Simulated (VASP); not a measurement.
# LaB6: cell size against the level of theory, part 2 of 3

Aim: relax LaB6 at several levels and hold each cell against experiment. The start is a cell from a database of measured crystal structures.

VASP 6.6.1, plane waves and PAW; the level of theory is named at each step.

Still holding for the runs below: This run has no spin polarisation. Its electron count is odd, so without a moment it is a metal by construction.

So far. Step 2 (Relaxation with LDA): It ends with a largest force of 0.004 eV/Å and a pressure of 0.04 GPa. The volume lies -3.8 % from that of the database's start, which holds the thermal and zero-point expansion of its experiment. LDA is known to overbind. The conventional cell has a = 4.103 Å.

**3. Relaxation with PBEsol**

This step: PBEsol; plane waves and PAW (La, B) (VASP 6.6.1).

PBEsol restores the gradient expansion of exchange and is tuned for the cells of solids.

The input, INCAR:

```
SYSTEM = LaB6
PREC = Accurate
ENCUT = 520
EDIFF = 1E-06
NELM = 100
ISMEAR = -1
SIGMA = 0.05
LREAL = .FALSE.
ALGO = Normal
GGA = PS
NBANDS = 21
LASPH = .TRUE.
LORBIT = 11
LWAVE = .FALSE.
LCHARG = .FALSE.
KPAR = 8
IBRION = 2
NSW = 60
ISIF = 3
EDIFFG = -0.01
```

The input, POSCAR:

```
LaB6
1.0
    4.1570000000      0.0000000000      0.0000000000
    0.0000000000      4.1570000000      0.0000000000
    0.0000000000      0.0000000000      4.1570000000
La B
1 6
Direct
    0.0000000000      0.0000000000      0.0000000000
    0.1975000000      0.5000000000      0.5000000000
    0.5000000000      0.1975000000      0.5000000000
    0.8025000000      0.5000000000      0.5000000000
    0.5000000000      0.8025000000      0.5000000000
    0.5000000000      0.5000000000      0.1975000000
    0.5000000000      0.5000000000      0.8025000000
```

The input, KPOINTS:

```
Automatic mesh
0
Gamma
6 6 6
0 0 0
```

Potentials, in the order of the species: La and B (PBE family, release 64).

Run with:

```sh
mpirun -np 8 vasp_std
```

Log:

```text
[banner, memory and clock lines left out]
running    8 mpi-ranks, on    1 nodes
 distrk:  each k-point on    1 cores,    8 groups
 distr:  one band on    1 cores,    1 groups

 POSCAR found type information on POSCAR LaB
 POSCAR found :  2 types and       7 ions
 [... a notice as in an earlier step ...]

 [... a notice as in an earlier step ...]

 LDA part: xc-table for (Slater+PW92), standard interpolation
 POSCAR, INCAR and KPOINTS ok, starting setup
 FFT: planning ... GRIDC
 FFT: planning ... GRID_SOFT
 FFT: planning ... GRID
 WAVECAR not read
 entering main loop
       N       E                     dE             d eps       ncg     rms          rms(c)
DAV:   1     0.205013211548E+03    0.20501E+03   -0.11350E+04   880   0.175E+03
DAV:   2    -0.156877552486E+02   -0.22070E+03   -0.19897E+03   996   0.296E+02
DAV:   3    -0.539672631544E+02   -0.38280E+02   -0.34179E+02  1227   0.137E+02
DAV:   4    -0.555231009360E+02   -0.15558E+01   -0.15429E+01  1545   0.302E+01
DAV:   5    -0.555925129382E+02   -0.69412E-01   -0.69232E-01  1316   0.458E+00    0.891E+00
DAV:   6    -0.518128586112E+02    0.37797E+01   -0.94019E+00  1292   0.170E+01    0.454E+00
DAV:   7    -0.515351343998E+02    0.27772E+00   -0.41100E+00  1427   0.102E+01    0.183E+00
DAV:   8    -0.516286429843E+02   -0.93509E-01   -0.18839E+00  1425   0.129E+01    0.134E+00
DAV:   9    -0.515127043264E+02    0.11594E+00   -0.29932E-01  1406   0.423E+00    0.643E-01
DAV:  10    -0.514965253056E+02    0.16179E-01   -0.18577E-01  1454   0.341E+00    0.140E-01
DAV:  11    -0.514970578743E+02   -0.53257E-03   -0.84229E-03  1481   0.671E-01    0.108E-01
DAV:  12    -0.514967015560E+02    0.35632E-03   -0.85801E-04  1419   0.239E-01    0.513E-02
DAV:  13    -0.514965467302E+02    0.15483E-03   -0.77181E-04  1486   0.215E-01    0.109E-02
DAV:  14    -0.514965512174E+02   -0.44872E-05   -0.43824E-05  1390   0.404E-02    0.529E-03
DAV:  15    -0.514965512720E+02   -0.54659E-07   -0.15758E-05  1552   0.341E-02    0.392E-03
DAV:  16    -0.514965512021E+02    0.69891E-07   -0.66826E-07   871   0.730E-03
   1 F= -.51496551E+02 E0= -.51492359E+02  d E =-.514966E+02
 curvature:   0.00 expect dE= 0.000E+00 dE for cont linesearch  0.000E+00
 trial: gam= 0.00000 g(F)=  0.103E+00 g(S)=  0.572E-01 ort = 0.000E+00 (trialstep = 0.100E+01)
 search vector abs. value=  0.160E+00
 bond charge predicted
       N       E                     dE             d eps       ncg     rms          rms(c)
DAV:   1    -0.515484363614E+02   -0.51885E-01   -0.10807E+01  1196   0.240E+01    0.185E+00
DAV:   2    -0.514473416845E+02    0.10109E+00   -0.50169E-01  1331   0.773E+00    0.830E-01
DAV:   3    -0.514279042478E+02    0.19437E-01   -0.11754E-01  1340   0.293E+00    0.194E-01
DAV:   4    -0.514279834073E+02   -0.79160E-04   -0.39581E-02  1405   0.188E+00    0.178E-01
DAV:   5    -0.514264882404E+02    0.14952E-02   -0.10773E-02  1485   0.102E+00    0.616E-02
DAV:   6    -0.514265778780E+02   -0.89638E-04   -0.72967E-04  1199   0.167E-01    0.646E-02
DAV:   7    -0.514266036153E+02   -0.25737E-04   -0.14493E-04  1360   0.101E-01    0.390E-02
DAV:   8    -0.514266350399E+02   -0.31425E-04   -0.46446E-04  1391   0.209E-01    0.199E-02
DAV:   9    -0.514266175301E+02    0.17510E-04   -0.46931E-05  1425   0.583E-02    0.107E-02
DAV:  10    -0.514266133855E+02    0.41446E-05   -0.12144E-05  1398   0.203E-02    0.488E-03
DAV:  11    -0.514266122360E+02    0.11495E-05   -0.62294E-06  1374   0.204E-02    0.789E-04
DAV:  12    -0.514266122406E+02   -0.45964E-08   -0.31049E-07   576   0.451E-03
   2 F= -.51426612E+02 E0= -.51421053E+02  d E =0.699390E-01
[...]
3 F= -.51525464E+02 E0= -.51520780E+02  d E =-.289132E-01
[...]
4 F= -.51525465E+02 E0= -.51520770E+02  d E =-.289136E-01
[...]
5 F= -.51526912E+02 E0= -.51522461E+02  d E =-.144745E-02
 trial-energy change:   -0.001447  1 .order   -0.001405   -0.006708    0.003899
 step:   0.5570(harm=  0.5521)  dis= 0.00185  next Energy=   -51.527616 (dE=-0.215E-02)
 bond charge predicted
       N       E                     dE             d eps       ncg     rms          rms(c)
DAV:   1    -0.515287758435E+02   -0.18641E-02   -0.47939E-02  1218   0.187E+00    0.174E-01
DAV:   2    -0.515277886827E+02    0.98716E-03   -0.36913E-03  1430   0.723E-01    0.654E-02
DAV:   3    -0.515276165892E+02    0.17209E-03   -0.65291E-04  1343   0.204E-01    0.130E-02
DAV:   4    -0.515276125823E+02    0.40069E-05   -0.67119E-05  1572   0.586E-02    0.752E-03
DAV:   5    -0.515276119535E+02    0.62880E-06   -0.47901E-06  1288   0.141E-02
   6 F= -.51527612E+02 E0= -.51523072E+02  d E =-.214713E-02
 curvature:  -0.29 expect dE=-0.737E-05 dE for cont linesearch -0.446E-07
 trial: gam=-0.00726 g(F)=  0.194E-04 g(S)=  0.581E-05 ort =-0.352E-04 (trialstep = 0.810E+00)
 search vector abs. value=  0.261E-04
 reached required accuracy - stopping structural energy minimisation
```

Wall time 32 s (8 MPI ranks of Intel Xeon Platinum 8488C (Sapphire Rapids), shared host); peak memory 1.7 GiB; 3.8 min of CPU time.

From OUTCAR (step 3):

```text
The static configuration has the point symmetry O_h .

 Found     20 irreducible k-points:

   NELECT =      29.0000    total number of electrons

 E-fermi :   8.6438

 k-point     1 :       0.0000    0.0000    0.0000
  band No.  band energies     occupation
    ...
     10       1.6749      2.00000
     11       1.6749      2.00000
     12       6.7689      2.00000
     13       6.7689      2.00000
     14       6.7689      2.00000
     15       8.8629      0.02467
     16       8.8629      0.02467
     17       8.8629      0.02467
     18      10.1525      0.00000
     19      10.1525      0.00000
    ...

 k-point     2 :       0.1667    0.0000    0.0000
  band No.  band energies     occupation
    ...
     11       3.0153      2.00000
     12       6.1207      2.00000
     13       6.1207      2.00000
     14       6.8588      2.00000
     15       7.7868      2.00000
     16       9.6031      0.00000
     17       9.6031      0.00000
     18      10.2545      0.00000
     19      10.6500      0.00000
     20      10.6807      0.00000
    ...

  Total        0.0167566      0.0167566      0.0167566     -0.0000000      0.0000000      0.0000000
  in kB        0.3809662      0.3809662      0.3809662     -0.0000000      0.0000000      0.0000000
  external PRESSURE =       0.3809662 kB  Pullay stress =       0.0000000 kB

  energy-cutoff  :      520.00
  volume of cell :       70.47
      direct lattice vectors                 reciprocal lattice vectors
     4.130505654 -0.000000000  0.000000000     0.242101109  0.000000000  0.000000000
    -0.000000000  4.130505654 -0.000000000     0.000000000  0.242101109  0.000000000
    -0.000000000 -0.000000000  4.130505654    -0.000000000  0.000000000  0.242101109

 POSITION                                       TOTAL-FORCE (eV/Angst)
 -----------------------------------------------------------------------------------
      0.00000      0.00000      0.00000         0.000000     -0.000000      0.000000
      0.82418      2.06525      2.06525        -0.008184     -0.000000     -0.000000
      2.06525      0.82418      2.06525         0.000000     -0.008184      0.000000
      3.30633      2.06525      2.06525         0.008184     -0.000000      0.000000
      2.06525      3.30633      2.06525        -0.000000      0.008184     -0.000000
      2.06525      2.06525      0.82418         0.000000     -0.000000     -0.008184
      2.06525      2.06525      3.30633        -0.000000     -0.000000      0.008184
 -----------------------------------------------------------------------------------
    total drift:                                0.000000     -0.000000     -0.000000

  FREE ENERGIE OF THE ION-ELECTRON SYSTEM (eV)
  ---------------------------------------------------
  free  energy   TOTEN  =       -51.5276119535 eV

  energy  without entropy=      -51.5185318752  energy(sigma->0) =      -51.52307191

 total charge
# of ion       s       p       d       f       tot
--------------------------------------------------
    1        2.006   5.641   0.650   0.228   8.526
    2        0.696   1.375   0.000   0.000   2.072
    3        0.696   1.375   0.000   0.000   2.072
    4        0.696   1.375   0.000   0.000   2.072
    5        0.696   1.375   0.000   0.000   2.072
    6        0.696   1.375   0.000   0.000   2.072
    7        0.696   1.375   0.000   0.000   2.072
--------------------------------------------------
tot          6.185  13.892   0.650   0.228  20.955

[... 8 parts as in an earlier step ...]

[... 5 further parts left out ...]
```

The PAW data sets were made with PBE, which is usual practice but a small mismatch for other functionals.

Relaxation path:

```tsv
step	energy less that of the first step (eV)	largest force (eV/Å)	pressure (GPa)	volume (Å³)
1	0.0000	0.5972	-3.71	71.84
2	0.0699	1.4392	4.38	69.39
3	-0.0289	0.0894	-1.12	70.95
4	-0.0289	0.1039	-1.07	70.94
5	-0.0304	0.0485	0.67	70.21
6	-0.0311	0.0082	0.04	70.47
```

```tsv
conventional cell, symmetrised	before	after	change
a (Å)	4.157	4.131	-0.6 %
b (Å)	4.157	4.131	-0.6 %
c (Å)	4.157	4.131	-0.6 %
volume (Å³/atom)	10.26	10.07	-1.9 %
```

The relaxed structure:

```xyz
7
Lattice="4.1305 0.0000 0.0000 0.0000 4.1305 0.0000 0.0000 0.0000 4.1305" Properties=species:S:1:pos:R:3 pbc="T T T"
La    0.0000    0.0000    0.0000
B     0.8242    2.0653    2.0653
B     2.0653    0.8242    2.0653
B     3.3063    2.0653    2.0653
B     2.0653    3.3063    2.0653
B     2.0653    2.0653    0.8242
B     2.0653    2.0653    3.3063
```

This step gave:

```
free energy (TOTEN)             : -51.5276 eV
energy at zero smearing         : -51.5231 eV
Fermi energy                    : 8.644 eV
pressure                        : 0.03810 GPa
SCF cycles over all ionic steps : 52
```

It ends at 10.07 Å³/atom, -1.9 % from the start, with 0.04 GPa left. The conventional cell has a = 4.131 Å.

**4. Relaxation with PBE**

This step: PBE; plane waves and PAW (La, B) (VASP 6.6.1).

PBE, the usual starting point, adds the gradient of the density.

Edit INCAR of step 3 so:

```diff
@@ -9,3 +9,3 @@
 ALGO = Normal
-GGA = PS
+GGA = PE
 NBANDS = 21
```

POSCAR is that of step 3.

KPOINTS is that of step 3.

Run with:

```sh
mpirun -np 8 vasp_std
```

Log:

```text
[banner, memory and clock lines left out]
running    8 mpi-ranks, on    1 nodes
[...]
[... a notice as in an earlier step ...]

 LDA part: xc-table for (Slater+PW92), standard interpolation
 POSCAR, INCAR and KPOINTS ok, starting setup
[...]
entering main loop
       N       E                     dE             d eps       ncg     rms          rms(c)
DAV:   1     0.207116467599E+03    0.20712E+03   -0.11385E+04   896   0.175E+03
DAV:   2    -0.131636861120E+02   -0.22028E+03   -0.19850E+03   986   0.296E+02
DAV:   3    -0.516979795643E+02   -0.38534E+02   -0.34881E+02  1232   0.137E+02
DAV:   4    -0.532813800183E+02   -0.15834E+01   -0.15596E+01  1537   0.301E+01
[...]
DAV:  13    -0.490293520548E+02    0.31621E-03   -0.20215E-03  1504   0.392E-01    0.579E-03
DAV:  14    -0.490293585191E+02   -0.64643E-05   -0.78875E-05  1294   0.678E-02    0.317E-03
DAV:  15    -0.490293585802E+02   -0.61139E-07   -0.38011E-06  1295   0.145E-02
   1 F= -.49029359E+02 E0= -.49025116E+02  d E =-.490294E+02
[...]
DAV:   7    -0.489748963369E+02    0.21007E-05   -0.26689E-05  1414   0.377E-02    0.311E-03
DAV:   8    -0.489748971314E+02   -0.79448E-06   -0.19472E-06  1260   0.103E-02
   2 F= -.48974897E+02 E0= -.48969266E+02  d E =0.544614E-01
 trial-energy change:    0.054461  1 .order    0.054841   -0.100672    0.210354
 step:   0.3253(harm=  0.3237)  dis= 0.00915  next Energy=   -49.045745 (dE=-0.164E-01)
[...]
N       E                     dE             d eps       ncg     rms          rms(c)
DAV:   1    -0.490542124370E+02   -0.79316E-01   -0.34712E+00   978   0.103E+01    0.679E-01
DAV:   2    -0.490512195302E+02    0.29929E-02   -0.16429E-01  1386   0.341E+00    0.373E-01
DAV:   3    -0.490458422209E+02    0.53773E-02   -0.36011E-02  1299   0.100E+00    0.771E-02
DAV:   4    -0.490457826929E+02    0.59528E-04   -0.53776E-03  1425   0.560E-01    0.700E-02
DAV:   5    -0.490456929277E+02    0.89765E-04   -0.70332E-04  1377   0.173E-01    0.140E-02
DAV:   6    -0.490456867674E+02    0.61603E-05   -0.65940E-05  1134   0.542E-02    0.723E-03
DAV:   7    -0.490456858146E+02    0.95281E-06   -0.75664E-06  1261   0.195E-02
   3 F= -.49045686E+02 E0= -.49040995E+02  d E =-.163272E-01
[...]
reached required accuracy - stopping structural energy minimisation
```

Wall time 19 s (8 MPI ranks); peak memory 1.6 GiB.

OUTCAR, selected parts (step 4):

```text
  Total        0.0126448      0.0126448      0.0126448      0.0000000      0.0000000      0.0000000
  in kB        0.2826480      0.2826480      0.2826480      0.0000000      0.0000000      0.0000000
  external PRESSURE =       0.2826480 kB  Pullay stress =       0.0000000 kB

 POSITION                                       TOTAL-FORCE (eV/Angst)
 -----------------------------------------------------------------------------------
      0.00000      0.00000      0.00000         0.000000      0.000000      0.000000
      0.82950      2.07696      2.07696         0.001237     -0.000000      0.000000
      2.07696      0.82950      2.07696         0.000000      0.001237     -0.000000
      3.32443      2.07696      2.07696        -0.001237      0.000000     -0.000000
      2.07696      3.32443      2.07696         0.000000     -0.001237      0.000000
      2.07696      2.07696      0.82950         0.000000     -0.000000      0.001237
      2.07696      2.07696      3.32443         0.000000      0.000000     -0.001237
 -----------------------------------------------------------------------------------
    total drift:                                0.000000      0.000000     -0.000000

  FREE ENERGIE OF THE ION-ELECTRON SYSTEM (eV)
  ---------------------------------------------------
  free  energy   TOTEN  =       -49.0456858146 eV

  energy  without entropy=      -49.0363047922  energy(sigma->0) =      -49.04099530

[... 2 parts as in an earlier step ...]

[... 2 further parts left out ...]
[key lines of the parts left out:]
E-fermi :   8.6029
```

Step by step:

```tsv
step	energy less that of the first step (eV)	largest force (eV/Å)	pressure (GPa)	volume (Å³)
1	0.0000	0.5831	-0.74	71.84
2	0.0545	1.2082	2.12	71.35
3	-0.0163	0.0012	0.03	71.68
```

```tsv
conventional cell, symmetrised	before	after	change
a (Å)	4.157	4.154	-0.1 %
b (Å)	4.157	4.154	-0.1 %
c (Å)	4.157	4.154	-0.1 %
volume (Å³/atom)	10.26	10.24	-0.2 %
```

The relaxed structure:

```xyz
7
Lattice="4.1539 0.0000 0.0000 0.0000 4.1539 0.0000 0.0000 0.0000 4.1539" Properties=species:S:1:pos:R:3 pbc="T T T"
La    0.0000    0.0000    0.0000
B     0.8295    2.0770    2.0770
B     2.0770    0.8295    2.0770
B     3.3244    2.0770    2.0770
B     2.0770    3.3244    2.0770
B     2.0770    2.0770    0.8295
B     2.0770    2.0770    3.3244
```

It ends at 10.24 Å³/atom, -0.2 % from the start, with 0.03 GPa left. The conventional cell has a = 4.154 Å.

**5. Relaxation with r2SCAN**

This step: r2SCAN; plane waves and PAW (La, B) (VASP 6.6.1).

r2SCAN adds the kinetic-energy density, costs more than a GGA and is run with LASPH.

Edit INCAR of step 4 so:

```diff
@@ -9,5 +9,5 @@
 ALGO = Normal
-GGA = PE
+METAGGA = R2SCAN
+LASPH = .TRUE.
 NBANDS = 21
-LASPH = .TRUE.
 LORBIT = 11
```

POSCAR is that of step 4.

KPOINTS is that of step 4.

Run with:

```sh
mpirun -np 8 vasp_std
```

Log:

```text
[banner, memory and clock lines left out]
running    8 mpi-ranks, on    1 nodes
[...]
[... a notice as in an earlier step ...]

 [... a notice as in an earlier step ...]

 LDA part: xc-table for (None), standard interpolation
 POSCAR, INCAR and KPOINTS ok, starting setup
[...]
entering main loop
       N       E                     dE             d eps       ncg     rms          rms(c)
DAV:   1     0.181115476259E+03    0.18112E+03   -0.11768E+04   896   0.180E+03
DAV:   2    -0.504522693519E+02   -0.23157E+03   -0.21150E+03  1018   0.308E+02
DAV:   3    -0.860383306892E+02   -0.35586E+02   -0.31752E+02  1218   0.142E+02
DAV:   4    -0.875956915332E+02   -0.15574E+01   -0.15409E+01  1574   0.299E+01
[...]
DAV:  17    -0.781937878049E+02    0.40876E-04   -0.11680E-05  1396   0.213E-02    0.665E-02
DAV:  18    -0.781937750160E+02    0.12789E-04   -0.20326E-06   990   0.743E-03    0.675E-02
DAV:  19    -0.781937758785E+02   -0.86250E-06   -0.80623E-08   595   0.248E-03
[...]
2 F= -.78118986E+02 E0= -.78113370E+02  d E =0.747896E-01
 trial-energy change:    0.074790  1 .order    0.075826   -0.129030    0.280682
 step:   0.3182(harm=  0.3149)  dis= 0.00995  next Energy=   -78.214339 (dE=-0.206E-01)
[...]
N       E                     dE             d eps       ncg     rms          rms(c)
DAV:   1    -0.782195456364E+02   -0.10056E+00   -0.43818E+00   991   0.123E+01    0.780E-01
DAV:   2    -0.782211611597E+02   -0.16155E-02   -0.20412E-01  1362   0.389E+00    0.443E-01
DAV:   3    -0.782146212009E+02    0.65400E-02   -0.51678E-02  1366   0.143E+00    0.976E-02
DAV:   4    -0.782142112834E+02    0.40992E-03   -0.86856E-03  1407   0.752E-01    0.862E-02
DAV:   5    -0.782141022269E+02    0.10906E-03   -0.83756E-04  1356   0.208E-01    0.126E-02
DAV:   6    -0.782141018749E+02    0.35206E-06   -0.67200E-05  1422   0.585E-02    0.772E-03
DAV:   7    -0.782141003148E+02    0.15600E-05   -0.10810E-05  1444   0.229E-02    0.394E-03
DAV:   8    -0.782140990942E+02    0.12206E-05   -0.15124E-06  1007   0.103E-02    0.103E-03
DAV:   9    -0.782140991070E+02   -0.12711E-07   -0.19806E-07   535   0.681E-03
   3 F= -.78214099E+02 E0= -.78209541E+02  d E =-.203232E-01
[...]
reached required accuracy - stopping structural energy minimisation
```

Run time: 50 s. Hardware: 8 MPI ranks; peak memory 1.7 GiB.

From OUTCAR (step 5):

```text
  Total        0.0361287      0.0361287      0.0361287      0.0000000      0.0000000      0.0000000
  in kB        0.8089566      0.8089566      0.8089566      0.0000000      0.0000000      0.0000000
  external PRESSURE =       0.8089566 kB  Pullay stress =       0.0000000 kB

 POSITION                                       TOTAL-FORCE (eV/Angst)
 -----------------------------------------------------------------------------------
      0.00000      0.00000      4.15157        -0.000000     -0.000000     -0.000000
      0.82979      2.07579      2.07579         0.003140     -0.000000     -0.000000
      2.07579      0.82979      2.07579        -0.000000      0.003140     -0.000000
      3.32178      2.07579      2.07579        -0.003140     -0.000000     -0.000000
      2.07579      3.32178      2.07579         0.000000     -0.003140     -0.000000
      2.07579      2.07579      0.82979        -0.000000     -0.000000      0.003140
      2.07579      2.07579      3.32178        -0.000000     -0.000000     -0.003140
 -----------------------------------------------------------------------------------
    total drift:                               -0.000000      0.000000     -0.000000

  FREE ENERGIE OF THE ION-ELECTRON SYSTEM (eV)
  ---------------------------------------------------
  free  energy   TOTEN  =       -78.2140991070 eV

  energy  without entropy=      -78.2049822595  energy(sigma->0) =      -78.20954068

[... 2 parts as in an earlier step ...]

[... 2 further parts left out ...]
[key lines of the parts left out:]
E-fermi :   8.8282
```

Relaxation path:

```tsv
step	energy less that of the first step (eV)	largest force (eV/Å)	pressure (GPa)	volume (Å³)
1	0.0000	0.6484	-1.33	71.84
2	0.0748	1.4033	3.17	70.95
3	-0.0203	0.0031	0.08	71.55
```

```tsv
conventional cell, symmetrised	before	after	change
a (Å)	4.157	4.152	-0.1 %
b (Å)	4.157	4.152	-0.1 %
c (Å)	4.157	4.152	-0.1 %
volume (Å³/atom)	10.26	10.22	-0.4 %
```

Final coordinates:

```xyz
7
Lattice="4.1516 0.0000 0.0000 0.0000 4.1516 0.0000 0.0000 0.0000 4.1516" Properties=species:S:1:pos:R:3 pbc="T T T"
La    0.0000    0.0000    0.0000
B     0.8298    2.0758    2.0758
B     2.0758    0.8298    2.0758
B     3.3218    2.0758    2.0758
B     2.0758    3.3218    2.0758
B     2.0758    2.0758    0.8298
B     2.0758    2.0758    3.3218
```

It ends at 10.22 Å³/atom, -0.4 % from the start, with 0.08 GPa left. The conventional cell has a = 4.152 Å.

[end of part 2 of 3]

[Lines on the potential files, build, host, timing and source positions are cut from VASP's logs without a mark.]

[Logs are printed without paths, hosts, clocks, repeated set-up lines and the standing remarks that a program may print on its own settings, such as how far it seeks lower states.]

[Hosts, paths, dates, database ids (printed as entryN), source tags and the programs' standing remarks are cut or masked in the printed files.]

[A measured line is paired with the nearest computed mode of its activity, which favours agreement.]

[In band tables of VASP the shares of atoms and orbitals are scaled to a sum of 1 inside the atoms' spheres.]
